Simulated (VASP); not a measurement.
# TaO2 (Cmmm) in VASP: notebook

TaO2 is run at these levels: PBEsol; tasks: single point.

Everything below comes from runs of VASP 6.6.1. Logs are shortened: lines on timing, memory, paths and dates and some standing lists are left out, and cuts for length are marked.

### Step 1. The cell of the first run

It takes space group Cmmm (No. 65, orthorhombic). Conventional cell: a = 6.949 Å, b = 7.054 Å, c = 2.851 Å, α = 90.00°, β = 90.00°, γ = 90.00°. Within 2.6 Å of Ta (site symmetry mmm) lie 6 O at 1.99 to 2.07 Å. Ta (site symmetry mmm) has 6 O at 2.02 to 2.06 Å within 2.7 Å. O (site symmetry 2mm) has 3 Ta at 1.99 to 2.06 Å within 2.6 Å. Within 2.7 Å of O (site symmetry m2m) lie 3 Ta at 2.02 to 2.07 Å.

### Step 2. Single point, PBEsol (strain +0.0150 x Voigt [0, 0, 0, 0, 0, 1])

File INCAR:

```
PREC = Accurate
ENCUT = 520
EDIFF = 1E-6
ISMEAR = 0
SIGMA = 0.15
LREAL = False
LASPH = True
NELM = 100
ALGO = Normal
ISIF = 2
LWAVE = False
LCHARG = False
GGA = PS
NBANDS = 32
```

File KPOINTS:

```
Automatic mesh
0
Gamma
  10 10 16
```

File POSCAR:

```
TaO2
1.0
    4.9509447791      0.0371320858      0.0000000000
    0.0371320858      4.9509447791      0.0000000000
    0.0000000000      0.0000000000      2.8508241367
Ta O
2 4
Direct
    0.0000000000      0.0000000000      0.5000000000
    0.5000000000      0.5000000000      0.0000000000
    0.7134360097      0.2865639903      0.5000000000
    0.2865639903      0.7134360097      0.5000000000
    0.2134360097      0.2134360097      0.0000000000
    0.7865639903      0.7865639903      0.0000000000
```

Potentials or basis: VASP PAW PBE potentials, release 64 (Ta_pv, O).

Run with:

```console
$ cat potpaw_PBE.64/Ta_pv/POTCAR potpaw_PBE.64/O/POTCAR > POTCAR
$ mpirun -np 1 vasp_std > vasp.out
```

OUTCAR:

```text
PREC = Accurate
   ENCUT = 520
   EDIFF = 1E-6
   ISMEAR = 0
   LREAL = False
   LASPH = True
   NELM = 100
   ISIF = 2
   GGA = PS

 ion  position               nearest neighbor table
   1  0.000  0.000  0.500-   3 1.99   4 1.99   5 2.07   6 2.07   5 2.07   6 2.07
   2  0.500  0.500  0.000-   5 2.02   6 2.02   3 2.06   4 2.06   3 2.06   4 2.06
   3  0.713  0.287  0.500-   1 1.99   2 2.06   2 2.06
   4  0.287  0.713  0.500-   1 1.99   2 2.06   2 2.06
   5  0.213  0.213  0.000-   2 2.02   1 2.07   1 2.07
   6  0.787  0.787  0.000-   2 2.02   1 2.07   1 2.07

  LATTYP: Found a base centered orthorhombic cell.
 ALAT       =     6.9491805538
 B/A-ratio  =     1.0151133501
 C/A-ratio  =     0.4102388929

  Lattice vectors:

 A1 = (  -0.0371320858,  -4.9509447791,   0.0000000000)
 A2 = (   4.9509447791,   0.0371320858,   0.0000000000)
 A3 = (   0.0000000000,   0.0000000000,   2.8508241367)

Analysis of symmetry for initial positions (statically):
=====================================================================
 Subroutine PRICEL returns:
 Original cell was already a primitive cell.

 Routine SETGRP: Setting up the symmetry group for a
 base centered orthorhombic supercell.

 Subroutine GETGRP returns: Found  8 space group operations
 (whereof  8 operations were pure point group operations)
 out of a pool of  8 trial point group operations.

The static configuration has the point symmetry D_2h.

Analysis of symmetry for dynamics (positions and initial velocities):
=====================================================================
 Subroutine PRICEL returns:
 Original cell was already a primitive cell.

 Routine SETGRP: Setting up the symmetry group for a
 base centered orthorhombic supercell.

 Subroutine GETGRP returns: Found  8 space group operations
 (whereof  8 operations were pure point group operations)
 out of a pool of  8 trial point group operations.

The dynamic configuration has the point symmetry D_2h.

 Subroutine INISYM returns: Found  8 space group operations
 (whereof  8 operations are pure point group operations),
 and found     1 'primitive' translations

----------------------------------------------------------------------------------------

                                     Primitive cell

  volume of cell :      69.8751

  direct lattice vectors                    reciprocal lattice vectors
     4.950944779  0.037132086  0.000000000     0.201993013 -0.001514948  0.000000000
     0.037132086  4.950944779  0.000000000    -0.001514948  0.201993013  0.000000000
     0.000000000  0.000000000  2.850824137     0.000000000  0.000000000  0.350775759

  length of vectors
     4.951084022  4.951084022  2.850824137     0.201998694  0.201998694  0.350775759

  position of ions in fractional coordinates (direct lattice)
     0.000000000  0.000000000  0.500000000
     0.500000000  0.500000000  0.000000000
     0.713436010  0.286563990  0.500000000
     0.286563990  0.713436010  0.500000000
     0.213436010  0.213436010  0.000000000
     0.786563990  0.786563990  0.000000000

  ion indices of the primitive-cell ions
   primitive index   ion index
                 1           1
                 2           2
                 3           3
                 4           4
                 5           5
                 6           6

----------------------------------------------------------------------------------------

 KPOINTS: Automatic mesh

Automatic generation of k-mesh.
 Grid dimensions read from file:
 generate k-points for:   10   10   16

 Generating k-lattice:

  Cartesian coordinates                     Fractional coordinates (reciprocal lattice)
     0.020199301 -0.000151495  0.000000000     0.100000000  0.000000000  0.000000000
    -0.000151495  0.020199301  0.000000000     0.000000000  0.100000000  0.000000000
     0.000000000  0.000000000  0.021923485     0.000000000  0.000000000  0.062500000

  Length of vectors
     0.020199869  0.020199869  0.021923485

  Shift w.r.t. Gamma in fractional coordinates (k-lattice)
     0.000000000  0.000000000  0.000000000

 Subroutine IBZKPT returns following result:
 ===========================================

 Found    279 irreducible k-points:

 Following reciprocal coordinates:
            Coordinates               Weight
  0.000000  0.000000  0.000000      1.000000
  0.100000 -0.000000  0.000000      4.000000
  0.200000 -0.000000  0.000000      4.000000
  0.300000  0.000000  0.000000      4.000000
  0.400000 -0.000000  0.000000      4.000000
  0.500000  0.000000  0.000000      2.000000
[... 16 lines left out ...]
  0.300000  0.300000  0.000000      2.000000
  0.400000  0.300000  0.000000      4.000000
 [... further k-points ...]
   k-points           NKPTS =    279   k-points in BZ     NKDIM =    279   number of bands    NBANDS=     32
   number of dos      NEDOS =    301   number of ions     NIONS =      6
   total plane-waves  NPLWV =  38400
   dimension x,y,z NGX =    40 NGY =   40 NGZ =   24
   dimension x,y,z NGXF=    80 NGYF=   80 NGZF=   48
   ions per type =               2   4
   NGX,Y,Z   is equivalent  to a cutoff of  13.43, 13.43, 14.00 a.u.
   NGXF,Y,Z  is equivalent  to a cutoff of  26.86, 26.86, 27.99 a.u.
 SYSTEM =  unknown system
   PREC   = accura    normal or accurate (medium, high low for compatibility)
   ISTART =      0    job   : 0-new  1-cont  2-samecut
   ICHARG =      2    charge: 1-file 2-atom 10-const
   ISPIN  =      1    spin polarized calculation?
   LNONCOLLINEAR =      F non collinear calculations
   LSORBIT =      F    spin-orbit coupling
   LASPH  =      T    aspherical Exc in radial PAW
   ENCUT  =  520.0 eV  38.22 Ry    6.18 a.u.   9.21  9.21  5.30*2*pi/ulx,y,z
   NELM   =    100;   NELMIN=  2; NELMDL= -5     # of ELM steps
   EDIFF  = 0.1E-05   stopping-criterion for ELM
   LREAL  =      F    real-space projection
   EDIFFG = 0.1E-04   stopping-criterion for IOM
   NSW    =      0    number of steps for IOM
   IBRION =     -1    ionic relax: 0-MD 1-quasi-New 2-CG
   NFREE  =      0    steps in history (QN), initial steepest desc. (CG)
   ISIF   =      2    stress and relaxation
   ISYM   =      2    0-nonsym 1-usesym 2-fastsym
   POTIM  = 0.5000    time-step for ionic-motion
   TEBEG  =    0.0;   TEEND  =   0.0 temperature during run
   PSTRESS=    0.0 pullay stress
   NELECT =      46.0000    total number of electrons
   NUPDOWN=      -1.0000    fix difference up-down
   EMIN   =  10.00;   EMAX   =-10.00  energy-range for DOS
   EFERMI =   0.00;   METHOD = LEGACY
   ISMEAR =     0;   SIGMA  =   0.15  broadening in eV -4-tet -1-fermi 0-gaus
   EFERMI_NEDOS =   21; number of points for ismear=-14 and -15
   IALGO  =     38    algorithm
   IMIX   =      4    mixing-type and parameters
     AMIX     =   0.40;   BMIX     =  1.00
     AMIX_MAG =   1.60;   BMIX_MAG =  1.00
  volume/ion in A,a.u.               =      11.65        78.59
  Fermi-wavevector in a.u.,A,eV,Ry     =   1.424142  2.691239 27.595082  2.028181
  Thomas-Fermi vector in A             =   2.544665
   LORBIT       =      0    0 simple, 1 ext, 2 COOP (PROOUT), +10 PAW based schemes
   GGA     = PS    functional components
   LHFCALC =     F    Hartree Fock is set to
   AEXX    =    0.0000 exact exchange contribution
   IVDW    =     0    specifies the selected vdW correction
   LEPSILON=     F    determine dielectric tensor
   LRPA    =     F    only Hartree local field effects (RPA)
 non-spin polarized calculation
 Gauss-broadening in eV      SIGMA  =   0.15
  energy-cutoff  :      520.00
  volume of cell :       69.88
 maximum number of plane-waves:      1900
 NGX is ok and might be reduce to    40
   NGX = 19   NGY = 19   NGZ = 11

 number of electron      45.9999987 magnetization

 Free energy of the ion-electron system (eV)
  ---------------------------------------------------
  ext. energy  EPLUGINS =         0.00000000
  ---------------------------------------------------
  free energy    TOTEN  =       -61.75796366 eV

  energy without entropy =      -61.73344925  energy(sigma->0) =      -61.74570645

 E-fermi :   5.6039     XC(G=0): -11.7265

 val. band max:        5.5997790500   @ k =   0.5000   0.2000   0.3750
 cond. band min:       5.6040172533   @ k =   0.4000  -0.0000   0.3125
 fundamental gap:      0.0042382033
 Fermi energy:         5.6038781710

 k-point     1 :       0.0000    0.0000    0.0000
  band No.  band energies     occupation
      1     -30.8591      2.00000
      2     -30.8283      2.00000
      3     -30.5605      2.00000
      4     -30.5011      2.00000
      5     -30.1773      2.00000
      6     -30.1136      2.00000
[... 24 lines left out ...]
     31      11.8313      0.00000
     32      12.0366      0.00000

 k-point     2 :       0.1000   -0.0000    0.0000
  band No.  band energies     occupation
      1     -30.8557      2.00000
      2     -30.8262      2.00000
      3     -30.5644      2.00000
      4     -30.5037      2.00000
      5     -30.1770      2.00000
      6     -30.1139      2.00000
[... 24 lines left out ...]
     31      11.7688      0.00000
     32      11.9677      0.00000

 k-point     3 :       0.2000   -0.0000    0.0000
  band No.  band energies     occupation
      1     -30.8465      2.00000
      2     -30.8205      2.00000
      3     -30.5749      2.00000
      4     -30.5104      2.00000
      5     -30.1760      2.00000
      6     -30.1149      2.00000
[... 24 lines left out ...]
     31      11.5974      0.00000
     32      11.7807      0.00000

 k-point     4 :       0.3000    0.0000    0.0000
  band No.  band energies     occupation
      1     -30.8340      2.00000
      2     -30.8132      2.00000
      3     -30.5891      2.00000
      4     -30.5191      2.00000
      5     -30.1748      2.00000
      6     -30.1161      2.00000
[... 654 lines left out ...]
     31      11.3050      0.00000
     32      11.8156      0.00000

 k-point    23 :       0.3000    0.3000    0.0000
  band No.  band energies     occupation
      1     -30.8649      2.00000
      2     -30.8090      2.00000
      3     -30.5568      2.00000
      4     -30.5250      2.00000
      5     -30.1741      2.00000
      6     -30.1168      2.00000
[... 24 lines left out ...]
     31      11.1585      0.00000
     32      12.0391      0.00000

 k-point    24 :       0.4000    0.3000    0.0000
  band No.  band energies     occupation
      1     -30.8624      2.00000
      2     -30.8175      2.00000
      3     -30.5601      2.00000
      4     -30.5163      2.00000
      5     -30.1737      2.00000
      6     -30.1172      2.00000
[... 24 lines left out ...]
     31      11.3492      0.00000
     32      11.9382      0.00000

 [... further k-points ...]
[... 5 lines left out ...]
  --------------------------------------------------------------------------------------
  -------------------------------------------------------------------------------------
  Total        0.3363466      0.3363466      0.4629046     -1.8666882      0.0000000      0.0000000
  in kB        7.7121490      7.7121490     10.6140198    -42.8016204      0.0000000      0.0000000
  external PRESSURE =       8.6794393 kB  Pullay stress =       0.0000000 kB

 VOLUME and BASIS-vectors are now :
 -----------------------------------------------------------------------------
  energy-cutoff  :      520.00
  volume of cell :       69.88
      direct lattice vectors                 reciprocal lattice vectors
     4.950944779  0.037132086  0.000000000     0.201993013 -0.001514948  0.000000000
     0.037132086  4.950944779  0.000000000    -0.001514948  0.201993013  0.000000000
     0.000000000  0.000000000  2.850824137     0.000000000  0.000000000  0.350775759

 POSITION                                       TOTAL-FORCE (eV/Angst)
 -----------------------------------------------------------------------------------
      0.00000      0.00000      1.42541         0.000000     -0.000000      0.000000
      2.49404      2.49404      0.00000         0.000000     -0.000000      0.000000
      3.54282      1.44525      1.42541        -0.060099      0.060099      0.000000
      1.44525      3.54282      1.42541         0.060099     -0.060099      0.000000
      1.06464      1.06464      0.00000         0.045289      0.045289      0.000000
      3.92344      3.92344      0.00000        -0.045289     -0.045289      0.000000
 -----------------------------------------------------------------------------------
    total drift:                                0.000000     -0.000000      0.000000

  FREE ENERGIE OF THE ION-ELECTRON SYSTEM (eV)
  ---------------------------------------------------
  free  energy   TOTEN  =       -61.7579636574 eV

  energy  without entropy=      -61.7334492475  energy(sigma->0) =      -61.74570645
```

Run time: 4.9 min. Hardware: 1 thread of AMD EPYC 9R45 (Zen 5), shared host; peak memory 0.52 GiB.

What came out:

| Item | Value |
| --- | --- |
| Free energy | -61.7580 eV |
| Pressure | 0.9 GPa |
| Largest force | 0.085 eV/Å |
| Band gap on the k mesh | zero (band 23 reaches 6.74 eV, above the bottom of band 24 at 4.04 eV) |

Forces in eV/Å, atoms in the order of the input:
```
Ta   0.000  0.000  0.000
Ta   0.000  0.000  0.000
O   -0.060  0.060  0.000
O    0.060 -0.060  0.000
O    0.045  0.045  0.000
O   -0.045 -0.045  0.000
```

Levels at points of the mesh, in eV from the Fermi level:
| k point | band 19 | band 20 | band 21 | band 22 | band 23 | band 24 | band 25 | band 26 | band 27 | band 28 |
| --- | --- | --- | --- | --- | --- | --- | --- | --- | --- | --- |
| (0.00, 0.00, 0.00) | -4.05 | -3.98 | -3.72 | -3.23 | -1.77 | -1.38 | 0.44 | 1.73 | 1.75 | 2.88 |
| (0.50, 0.00, 0.00) | -4.58 | -4.35 | -3.97 | -3.96 | -0.81 | -0.74 | 2.28 | 2.30 | 2.50 | 2.60 |
| (0.50, 0.50, 0.00) | -4.75 | -4.74 | -4.18 | -3.97 | -1.65 | -1.57 | 1.80 | 1.81 | 2.65 | 2.77 |
| (0.00, 0.00, 0.50) | -5.60 | -5.44 | -4.57 | -4.40 | 1.14 | 1.17 | 1.53 | 1.63 | 4.24 | 4.34 |
| (0.50, 0.00, 0.50) | -5.14 | -5.05 | -4.38 | -4.26 | -0.59 | -0.55 | 2.13 | 2.29 | 4.23 | 4.37 |
| (0.50, 0.50, 0.50) | -4.82 | -4.57 | -3.93 | -3.89 | 0.64 | 0.69 | 0.99 | 1.15 | 4.28 | 4.35 |

Caveat: the cell differs from its parent crystal (strain +0.0150 x Voigt [0, 0, 0, 0, 0, 1]); the PAW data sets were made with another functional, which shifts forces and pressure a little; spin-orbit coupling is left out, which moves the levels of the heavy elements.

(Part 1 of 2 ends here.)
